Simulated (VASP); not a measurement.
# Ga16N17 (a cell with a defect) in VASP: single point with PBE

Aim: the single point of Ga16N17 (a cell with a defect) with PBE.

Everything below comes from runs of VASP 6.6.1. Logs are shortened: lines on timing, memory, paths and dates and some standing lists are left out, and cuts for length are marked.

### 1 The cell of the first run

The cell holds a defect, 33 atoms: a = 6.437 Å, b = 6.437 Å, c = 10.486 Å, α = 90.00°, β = 90.00°, γ = 120.00°.

### 2 Single point, PBE, collinear spin

The input, INCAR:

```
ALGO = Normal
EDIFF = 1E-6
ENCUT = 520
GGA = PE
GGA_COMPAT = False
ISIF = 2
ISMEAR = 0
ISPIN = 2
LASPH = True
LCHARG = False
LORBIT = 11
LREAL = Auto
LWAVE = False
MAGMOM = 0 0.02 0 0 0 0.01 0 0 0 0 0 0 0 0.03 0 0 0.01 0 0 0 0.15 0 0 0 0.19 0 0 0 0.11 0 0 0 0.23
NBANDS = 172
NELM = 200
NUPDOWN = 1.0
PREC = Accurate
SIGMA = 0.01
```

The input, KPOINTS:

```
Automatic mesh
0
Gamma
  1 1 1
  0.25 0.25 0.25
```

The input, POSCAR:

```
Ga16N17
1.0
    6.4367497300      0.0000000000      0.0000000000
   -3.2183748600      5.5743887800      0.0000000000
    0.0000000000      0.0000000000     10.4862402800
Ga N
16 17
Direct
    0.3333333300      0.1666666700      0.2495663700
    0.1666666700      0.3333333300      0.4995663700
    0.3333333300      0.1666666700      0.7495663700
    0.1666666700      0.3333333300      0.9995663700
    0.3333333300      0.6666666700      0.2495663700
    0.1666666700      0.8333333300      0.4995663700
    0.3333333300      0.6666666700      0.7495663700
    0.1666666700      0.8333333300      0.9995663700
    0.8333333300      0.1666666700      0.2495663700
    0.6666666700      0.3333333300      0.4995663700
    0.8333333300      0.1666666700      0.7495663700
    0.6666666700      0.3333333300      0.9995663700
    0.8333333300      0.6666666700      0.2495663700
    0.6666666700      0.8333333300      0.4995663700
    0.8333333300      0.6666666700      0.7495663700
    0.6666666700      0.8333333300      0.9995663700
    0.3333333300      0.1666666700      0.4379336300
    0.1666666700      0.3333333300      0.1879336300
    0.3333333300      0.1666666700      0.9379336300
    0.1666666700      0.3333333300      0.6879336300
    0.2033812800      0.5715351600      0.4379336300
    0.1666666700      0.8333333300      0.1879336300
    0.3333333300      0.6666666700      0.9379336300
    0.1666666700      0.8333333300      0.6879336300
    0.8333333300      0.1666666700      0.4379336300
    0.6666666700      0.3333333300      0.1879336300
    0.8333333300      0.1666666700      0.9379336300
    0.6666666700      0.3333333300      0.6879336300
    0.8333333300      0.6666666700      0.4379336300
    0.6666666700      0.8333333300      0.1879336300
    0.8333333300      0.6666666700      0.9379336300
    0.6666666700      0.8333333300      0.6879336300
    0.4644930000      0.7626820000      0.4379580000
```

Potentials or basis: VASP PAW PBE potentials, release 64 (Ga_d, N).

Command:

```console
$ cat potpaw_PBE.64/Ga_d/POTCAR potpaw_PBE.64/N/POTCAR > POTCAR
$ mpirun -np 1 vasp_std > vasp.out
```

OUTCAR:

```text
EDIFF = 1E-6
   ENCUT = 520
   GGA = PE
   ISIF = 2
   ISMEAR = 0
   ISPIN = 2
   LASPH = True
   LORBIT = 11
   LREAL = Auto
   NELM = 200
   NUPDOWN = 1.0
   PREC = Accurate

 ion  position               nearest neighbor table
   1  0.333  0.167  0.250-  18 1.97  22 1.97  26 1.97  17 1.98
   2  0.167  0.333  0.500-  21 1.57  17 1.97  25 1.97  20 1.98
   3  0.333  0.167  0.750-  20 1.97  24 1.97  28 1.97  19 1.98
   4  0.167  0.333  1.000-  19 1.97  23 1.97  27 1.97  18 1.98
   5  0.333  0.667  0.250-  22 1.97  18 1.97  30 1.97  21 2.11  33 2.12
   6  0.167  0.833  0.500-  21 1.93  17 1.97  29 1.97  24 1.98  33 2.27
   7  0.333  0.667  0.750-  24 1.97  20 1.97  32 1.97  23 1.98
   8  0.167  0.833  1.000-  23 1.97  19 1.97  31 1.97  22 1.98
   9  0.833  0.167  0.250-  26 1.97  30 1.97  18 1.97  25 1.98
  10  0.667  0.333  0.500-  25 1.97  29 1.97  17 1.97  28 1.98
  11  0.833  0.167  0.750-  28 1.97  32 1.97  20 1.97  27 1.98
  12  0.667  0.333  1.000-  27 1.97  31 1.97  19 1.97  26 1.98
[... 19 lines left out ...]
  32  0.667  0.833  0.688-  15 1.97  11 1.97   7 1.97  14 1.98
  33  0.464  0.763  0.438-  14 1.31  21 1.51   5 2.12   6 2.27

  LATTYP: Found a hexagonal cell.
 ALAT       =     6.4367497300
 C/A-ratio  =     1.6291203977

  Lattice vectors:

 A1 = (   6.4367497300,   0.0000000000,   0.0000000000)
 A2 = (  -3.2183748600,   5.5743887800,   0.0000000000)
 A3 = (   0.0000000000,   0.0000000000,  10.4862402800)

Analysis of symmetry for initial positions (statically):
=====================================================================
 Subroutine PRICEL returns:
 Original cell was already a primitive cell.

 Routine SETGRP: Setting up the symmetry group for a
 hexagonal supercell.

 Subroutine GETGRP returns: Found  1 space group operations
 (whereof  1 operations were pure point group operations)
 out of a pool of 24 trial point group operations.

The static configuration has the point symmetry C_1 .

Analysis of symmetry for dynamics (positions and initial velocities):
=====================================================================
 Subroutine PRICEL returns:
 Original cell was already a primitive cell.

 Routine SETGRP: Setting up the symmetry group for a
 hexagonal supercell.

 Subroutine GETGRP returns: Found  1 space group operations
 (whereof  1 operations were pure point group operations)
 out of a pool of 24 trial point group operations.

The dynamic configuration has the point symmetry C_1 .

Analysis of structural, dynamic, and magnetic symmetry:
=====================================================================
 Subroutine PRICEL returns:
 Original cell was already a primitive cell.

 Routine SETGRP: Setting up the symmetry group for a
 hexagonal supercell.

 Subroutine GETGRP returns: Found  1 space group operations
 (whereof  1 operations were pure point group operations)
 out of a pool of 24 trial point group operations.

The overall configuration has the point symmetry C_1 .

 Subroutine INISYM returns: Found  1 space group operations
 (whereof  1 operations are pure point group operations),
 and found     1 'primitive' translations

----------------------------------------------------------------------------------------

                                     Primitive cell

  volume of cell :     376.2562

  direct lattice vectors                    reciprocal lattice vectors
     6.436749730  0.000000000  0.000000000     0.155357912  0.089695932  0.000000000
    -3.218374860  5.574388780  0.000000000     0.000000000  0.179391865  0.000000000
     0.000000000  0.000000000 10.486240280     0.000000000  0.000000000  0.095363064

  length of vectors
     6.436749730  6.436749724 10.486240280     0.179391865  0.179391865  0.095363064

  position of ions in fractional coordinates (direct lattice)
     0.333333330  0.166666670  0.249566370
     0.166666670  0.333333330  0.499566370
     0.333333330  0.166666670  0.749566370
     0.166666670  0.333333330  0.999566370
     0.333333330  0.666666670  0.249566370
     0.166666670  0.833333330  0.499566370
[... 93 lines left out ...]
 -0.250000  0.500000  0.250000      2.000000
  0.500000  0.250000  0.250000      2.000000
 -0.250000 -0.250000  0.250000      2.000000
  0.250000  0.500000  0.250000      2.000000
  0.500000 -0.250000  0.250000      2.000000
   k-points           NKPTS =      6   k-points in BZ     NKDIM =      6   number of bands    NBANDS=    172
   number of dos      NEDOS =    301   number of ions     NIONS =     33
   total plane-waves  NPLWV = 184320
   dimension x,y,z NGX =    48 NGY =   48 NGZ =   80
   dimension x,y,z NGXF=    96 NGYF=   96 NGZF=  160
   ions per type =              16  17
   NGX,Y,Z   is equivalent  to a cutoff of  12.40, 12.40, 12.68 a.u.
   NGXF,Y,Z  is equivalent  to a cutoff of  24.79, 24.79, 25.37 a.u.
 SYSTEM =  unknown system
   PREC   = accura    normal or accurate (medium, high low for compatibility)
   ISTART =      0    job   : 0-new  1-cont  2-samecut
   ICHARG =      2    charge: 1-file 2-atom 10-const
   ISPIN  =      2    spin polarized calculation?
   LNONCOLLINEAR =      F non collinear calculations
   LSORBIT =      F    spin-orbit coupling
   LASPH  =      T    aspherical Exc in radial PAW
   ENCUT  =  520.0 eV  38.22 Ry    6.18 a.u.  11.97 11.97 19.50*2*pi/ulx,y,z
   NELM   =    200;   NELMIN=  2; NELMDL= -5     # of ELM steps
   EDIFF  = 0.1E-05   stopping-criterion for ELM
   LREAL  =      T    real-space projection
   EDIFFG = 0.1E-04   stopping-criterion for IOM
   NSW    =      0    number of steps for IOM
[... 5 lines left out ...]
   TEBEG  =    0.0;   TEEND  =   0.0 temperature during run
   PSTRESS=    0.0 pullay stress
   NELECT =     293.0000    total number of electrons
   NUPDOWN=       1.0000    fix difference up-down
   EMIN   =  10.00;   EMAX   =-10.00  energy-range for DOS
   EFERMI =   0.00;   METHOD = LEGACY
   ISMEAR =     0;   SIGMA  =   0.01  broadening in eV -4-tet -1-fermi 0-gaus
   EFERMI_NEDOS =   21; number of points for ismear=-14 and -15
   IALGO  =     38    algorithm
   IMIX   =      4    mixing-type and parameters
     AMIX     =   0.40;   BMIX     =  1.00
     AMIX_MAG =   1.60;   BMIX_MAG =  1.00
  volume/ion in A,a.u.               =      11.40        76.94
  Fermi-wavevector in a.u.,A,eV,Ry     =   1.506154  2.846219 30.864828  2.268501
  Thomas-Fermi vector in A             =   2.616909
   LORBIT       =     11    0 simple, 1 ext, 2 COOP (PROOUT), +10 PAW based schemes
   GGA     = PE    functional components
   LHFCALC =     F    Hartree Fock is set to
   AEXX    =    0.0000 exact exchange contribution
   IVDW    =     0    specifies the selected vdW correction
   LEPSILON=     F    determine dielectric tensor
   LRPA    =     F    only Hartree local field effects (RPA)
 spin polarized calculation
 Gauss-broadening in eV      SIGMA  =   0.01
  energy-cutoff  :      520.00
  volume of cell :      376.26
 maximum number of plane-waves:     10144
   NGX = 23   NGY = 23   NGZ = 39

 number of electron     292.9999644 magnetization       0.9999968

 Free energy of the ion-electron system (eV)
  ---------------------------------------------------
  ext. energy  EPLUGINS =         0.00000000
  ---------------------------------------------------
  free energy    TOTEN  =      -191.83696580 eV

  energy without entropy =     -191.83696580  energy(sigma->0) =     -191.83696580

 E-fermi :   5.5994     XC(G=0): -11.6253

 val. band max:        5.5539881756   @ k =  -0.2500  -0.2500   0.2500
 cond. band min:       5.8690505346   @ k =  -0.2500   0.5000   0.2500
 fundamental gap:      0.3150623590
 Fermi energy:         5.4977847247

 spin component 1

 k-point     1 :       0.2500    0.2500    0.2500
  band No.  band energies     occupation
      1     -14.6765      1.00000
      2     -11.7662      1.00000
      3     -10.1912      1.00000
      4     -10.0274      1.00000
      5     -10.0178      1.00000
      6      -9.8958      1.00000
[... 955 lines left out ...]
    157      10.9777      0.00000
    158      11.1206      0.00000
 Fermi energy:         5.5993737259

 spin component 2

 k-point     1 :       0.2500    0.2500    0.2500
  band No.  band energies     occupation
      1     -14.3226      1.00000
      2     -11.5829      1.00000
      3     -10.1687      1.00000
      4     -10.0071      1.00000
      5      -9.9542      1.00000
      6      -9.8801      1.00000
[... 955 lines left out ...]
    157      11.0167      0.00000
    158      11.1446      0.00000
 [bands above 158 left out]

------------------------ aborting loop because EDIFF is reached ----------------------------------------

  FORCE on cell =-STRESS in cart. coord.  units (eV):
  Direction    XX          YY          ZZ          XY          YZ          ZX
  --------------------------------------------------------------------------------------
  -------------------------------------------------------------------------------------
  Total       44.0086388     22.1641882     24.0137887     11.9322043      2.0613895     24.7111422
  in kB      187.3979497     94.3797297    102.2557136     50.8098109      8.7778258    105.2251903
  external PRESSURE =     128.0111310 kB  Pullay stress =       0.0000000 kB

 VOLUME and BASIS-vectors are now :
 -----------------------------------------------------------------------------
  energy-cutoff  :      520.00
  volume of cell :      376.26
      direct lattice vectors                 reciprocal lattice vectors
     6.436749730  0.000000000  0.000000000     0.155357912  0.089695932  0.000000000
    -3.218374860  5.574388780  0.000000000     0.000000000  0.179391865  0.000000000
     0.000000000  0.000000000 10.486240280     0.000000000  0.000000000  0.095363064

 POSITION                                       TOTAL-FORCE (eV/Angst)
 -----------------------------------------------------------------------------------
      1.60919      0.92906      2.61701         0.044306      0.007230     -0.287487
      0.00000      1.85813      5.23857         2.796569    -10.687957      5.071910
      1.60919      0.92906      7.86013        -0.040747      0.098076      0.003357
      0.00000      1.85813     10.48169         0.014039     -0.014028     -0.082282
     -0.00000      3.71626      2.61701        -0.248218      0.153630     -0.771353
     -1.60919      4.64532      5.23857        -1.626790      0.597218      0.625361
[... 25 lines left out ...]
      1.60919      4.64532      7.21384         0.345279      0.072191      0.617658
      0.53523      4.25149      4.59253       -36.438604    -14.447296    -21.504291
 -----------------------------------------------------------------------------------
    total drift:                               -0.006192      0.000154      0.011765

  FREE ENERGIE OF THE ION-ELECTRON SYSTEM (eV)
  ---------------------------------------------------
  free  energy   TOTEN  =      -191.8369657987 eV

  energy  without entropy=     -191.8369657987  energy(sigma->0) =     -191.83696580

 total charge

# of ion       s       p       d       tot
------------------------------------------
    1        0.792   0.860  10.161  11.813
    2        0.875   1.161  10.322  12.358
    3        0.792   0.861  10.160  11.813
    4        0.791   0.859  10.160  11.811
    5        0.771   0.813  10.181  11.764
    6        0.783   0.850  10.179  11.812
[... 25 lines left out ...]
   32        1.237   2.480   0.000   3.717
   33        1.336   2.755   0.000   4.091
--------------------------------------------------
tot         34.109  57.358 163.178 254.644

 magnetization (x)

# of ion       s       p       d       tot
------------------------------------------
    1       -0.000  -0.000   0.000  -0.000
    2        0.002   0.021   0.022   0.044
    3        0.000   0.000   0.000   0.000
    4       -0.000   0.000   0.000   0.000
    5       -0.001  -0.004   0.003  -0.003
    6       -0.003  -0.000   0.023   0.019
[... 25 lines left out ...]
   32        0.001   0.009   0.000   0.009
   33        0.011   0.300   0.000   0.310
--------------------------------------------------
tot          0.020   0.711   0.130   0.861
```

Wall time 35 min (1 thread of Oxide Virtual Turin-like, shared host); peak memory 0.84 GiB.

Results:

```yaml
Free_energy: -191.8370 eV
Pressure: 12.8 GPa
Largest_force: 44.709 eV/Å
Net_moment: 1.00 μB per cell
Site_moments: Ga -0.00, +0.04, +0.00, +0.02, +0.07 (each value once); N +0.02, +0.00, +0.18, -0.00, +0.07, +0.13, +0.01, +0.31 (each value once) μB
Valence_electrons_inside_the_program's_atomic_spheres: Ga 11.81, 12.36, 11.76, 11.82, 13.25 (each value once); N 3.71, 3.72, 3.88, 3.73, 4.09 (each value once)
```

Forces on the atoms (eV/Å):
```
Ga    0.044   0.007  -0.287
Ga    2.797 -10.688   5.072
Ga   -0.041   0.098   0.003
Ga    0.014  -0.014  -0.082
Ga   -0.248   0.154  -0.771
Ga   -1.627   0.597   0.625
Ga    0.108  -0.034   0.056
Ga    0.012   0.003  -0.117
Ga   -0.054  -0.053   0.296
Ga    0.464  -0.116  -0.084
Ga    0.038  -0.080  -0.104
Ga    0.007  -0.001  -0.057
Ga   -0.014  -0.014  -0.101
Ga   35.306  13.590  20.927
Ga   -0.156   0.008  -0.039
Ga    0.037   0.012  -0.028
N     0.027  -0.066   0.083
N     0.178  -0.051   0.018
N     0.014  -0.035   0.068
N     0.239  -0.117   0.226
N    -1.747  10.979  -5.034
N     0.097   0.033   0.323
N    -0.029   0.005   0.056
N     0.187   0.025  -0.199
N     0.180   0.024   0.081
N    -0.035   0.013   0.060
N    -0.011   0.042   0.088
N    -0.041   0.003   0.056
N     0.067   0.096   0.030
N     0.211  -0.038  -0.342
N     0.067  -0.008   0.063
N     0.345   0.072   0.618
N   -36.439 -14.447 -21.504
```

Caveat: the k points lie up to 0.56 Å⁻¹ apart; atoms lie so close that the PAW spheres overlap strongly, which falsifies energies and pressures; the total moment is fixed, so each spin has its own Fermi level and the state may be an excited one.
